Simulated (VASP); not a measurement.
# CoPdO₂: Hubbard U by linear response

CoPdO₂, R-3m (no. 166), 16 atoms in the cell. PBE, linear-response Hubbard U; PAW potentials Co, Pd, O (PBE set).

Shifted element: Co; Shifted shell (l): 2; Cell repeated: 2 × 1 × 1; Shifts (eV): -0.2, 0.2; Shifts on single spins too: yes.

## Input

INCAR.step1:
```
SYSTEM = CoPdO2
ALGO = Normal
AMIX = 0.2
AMIX_MAG = 0.8
BMIX = 1E-4
BMIX_MAG = 1E-4
EDIFF = 1E-7
ENCUT = 450
GGA = PE
ISMEAR = 0
ISPIN = 2
LASPH = .True.
LCHARG = .True.
LMAXMIX = 4
LORBIT = 11
LREAL = .False.
LWAVE = .True.
MAGMOM = 3 3 -3 -3 0 0 0 0 0 0 0 0 0 0 0 0
NELM = 200
PREC = Accurate
SIGMA = 0.05
```

INCAR.step2, as INCAR.step1 but for:
```
- LCHARG = .True.
- LWAVE = .True.
+ ICHARG = 11
+ ISTART = 1
+ LCHARG = .False.
+ LDAU = .True.
+ LDAUJ = -0.2 0 0 0
+ LDAUL = 2 -1 -1 -1
+ LDAUPRINT = 1
+ LDAUTYPE = 3
+ LDAUU = -0.2 0 0 0
+ LWAVE = .False.
```

INCAR.step3, as INCAR.step2 but for:
```
- ICHARG = 11
+ ICHARG = 1
```

INCAR.step4, as INCAR.step3 but for:
```
- ICHARG = 1
- LDAUJ = -0.2 0 0 0
- LDAUU = -0.2 0 0 0
+ ICHARG = 11
+ LDAUJ = 0.2 0 0 0
+ LDAUU = 0.2 0 0 0
```

INCAR.step5, as INCAR.step4 but for:
```
- ICHARG = 11
+ ICHARG = 1
```

INCAR.step6, as INCAR.step5 but for:
```
- ICHARG = 1
- LDAUJ = 0.2 0 0 0
- LDAUU = 0.2 0 0 0
+ ICHARG = 11
+ LDAUJ = 0 0 0 0
+ LDAUU = -0.2 0 0 0
```

INCAR.step7, as INCAR.step6 but for:
```
- ICHARG = 11
+ ICHARG = 1
```

INCAR.step8, as INCAR.step7 but for:
```
- ICHARG = 1
- LDAUU = -0.2 0 0 0
+ ICHARG = 11
+ LDAUU = 0.2 0 0 0
```

INCAR.step9, as INCAR.step8 but for:
```
- ICHARG = 11
+ ICHARG = 1
```

INCAR.step10, as INCAR.step9 but for:
```
- ICHARG = 1
- LDAUJ = 0 0 0 0
- LDAUU = 0.2 0 0 0
+ ICHARG = 11
+ LDAUJ = -0.2 0 0 0
+ LDAUU = 0 0 0 0
```

INCAR.step11, as INCAR.step10 but for:
```
- ICHARG = 11
+ ICHARG = 1
```

INCAR.step12, as INCAR.step11 but for:
```
- ICHARG = 1
- LDAUJ = -0.2 0 0 0
+ ICHARG = 11
+ LDAUJ = 0.2 0 0 0
```

INCAR.step13, as INCAR.step12 but for:
```
- ICHARG = 11
+ ICHARG = 1
```

KPOINTS:
```
k-points
0
Gamma
  3 4 3
```

POSCAR:
```
CoPdO2
1.0
   -5.7267596296      0.0000000000      0.0000000000
    0.0000000000     -4.9595193204      0.0000000000
    1.4316899074      0.8265865534      5.9577715763
Co Co Pd O
1 3 4 8
Direct
    0.1250000000      0.7500000000      0.5000000000
    0.6250000000      0.7500000000      0.5000000000
    0.3750000000      0.2500000000      0.5000000000
    0.8750000000      0.2500000000      0.5000000000
    0.2500000000      0.5000000000      0.0000000000
    0.7500000000      0.5000000000      0.0000000000
    0.0000000000      0.0000000000      0.0000000000
    0.5000000000      0.0000000000      0.0000000000
    0.3343570000      0.5562380000      0.3374280000
    0.8343570000      0.5562380000      0.3374280000
    0.0843570000      0.0562380000      0.3374280000
    0.5843570000      0.0562380000      0.3374280000
    0.4156430000      0.9437620000      0.6625720000
    0.9156430000      0.9437620000      0.6625720000
    0.1656430000      0.4437620000      0.6625720000
    0.6656430000      0.4437620000      0.6625720000
```

Commands (each step's output is kept before the next begins):
```
cat potpaw_PBE.64/Co/POTCAR potpaw_PBE.64/Co/POTCAR potpaw_PBE.64/Pd/POTCAR potpaw_PBE.64/O/POTCAR > POTCAR
cp INCAR.step1 INCAR
mpirun -np 8 vasp_std > vasp.out
cp CHGCAR CHGCAR.0
cp WAVECAR WAVECAR.0
cp INCAR.step2 INCAR
mpirun -np 8 vasp_std > vasp.out
cp CHGCAR.0 CHGCAR
cp WAVECAR.0 WAVECAR
cp INCAR.step3 INCAR
mpirun -np 8 vasp_std > vasp.out
cp CHGCAR.0 CHGCAR
cp WAVECAR.0 WAVECAR
cp INCAR.step4 INCAR
mpirun -np 8 vasp_std > vasp.out
cp CHGCAR.0 CHGCAR
cp WAVECAR.0 WAVECAR
cp INCAR.step5 INCAR
mpirun -np 8 vasp_std > vasp.out
cp CHGCAR.0 CHGCAR
cp WAVECAR.0 WAVECAR
cp INCAR.step6 INCAR
mpirun -np 8 vasp_std > vasp.out
cp CHGCAR.0 CHGCAR
cp WAVECAR.0 WAVECAR
cp INCAR.step7 INCAR
mpirun -np 8 vasp_std > vasp.out
cp CHGCAR.0 CHGCAR
cp WAVECAR.0 WAVECAR
cp INCAR.step8 INCAR
mpirun -np 8 vasp_std > vasp.out
cp CHGCAR.0 CHGCAR
cp WAVECAR.0 WAVECAR
cp INCAR.step9 INCAR
mpirun -np 8 vasp_std > vasp.out
cp CHGCAR.0 CHGCAR
cp WAVECAR.0 WAVECAR
cp INCAR.step10 INCAR
mpirun -np 8 vasp_std > vasp.out
cp CHGCAR.0 CHGCAR
cp WAVECAR.0 WAVECAR
cp INCAR.step11 INCAR
mpirun -np 8 vasp_std > vasp.out
cp CHGCAR.0 CHGCAR
cp WAVECAR.0 WAVECAR
cp INCAR.step12 INCAR
mpirun -np 8 vasp_std > vasp.out
cp CHGCAR.0 CHGCAR
cp WAVECAR.0 WAVECAR
cp INCAR.step13 INCAR
mpirun -np 8 vasp_std > vasp.out
```

## Result

- U (eV): 5.4
- U from spin-resolved response (eV): 5.5
- J from spin-resolved response (eV): 0.7
- Bare response (electrons/eV): 0.618
- Relaxed response (electrons/eV): 0.142

Electrons in the shifted shell, density kept fixed:

| Shift (eV) | Electrons |
|---|---|
| -0.20 | 7.178 |
| 0.00 | 7.305 |
| 0.20 | 7.425 |

Electrons in the shifted shell, density relaxed:

| Shift (eV) | Electrons |
|---|---|
| -0.20 | 7.277 |
| 0.00 | 7.305 |
| 0.20 | 7.334 |

Limits: The slopes are limited by the printed digits (0.001 electrons) and by how far each density was converged; images of the shifted atom lie 5.0 Å apart, and larger cells weren't run; the unshifted state keeps only 0.00 muB on the site, so this U belongs to a low-moment state; the unshifted state has no gap.

VASP 6.6.1 took 756 s on 8 cores (AMD EPYC 7R43 (Zen 3)), a shared host.
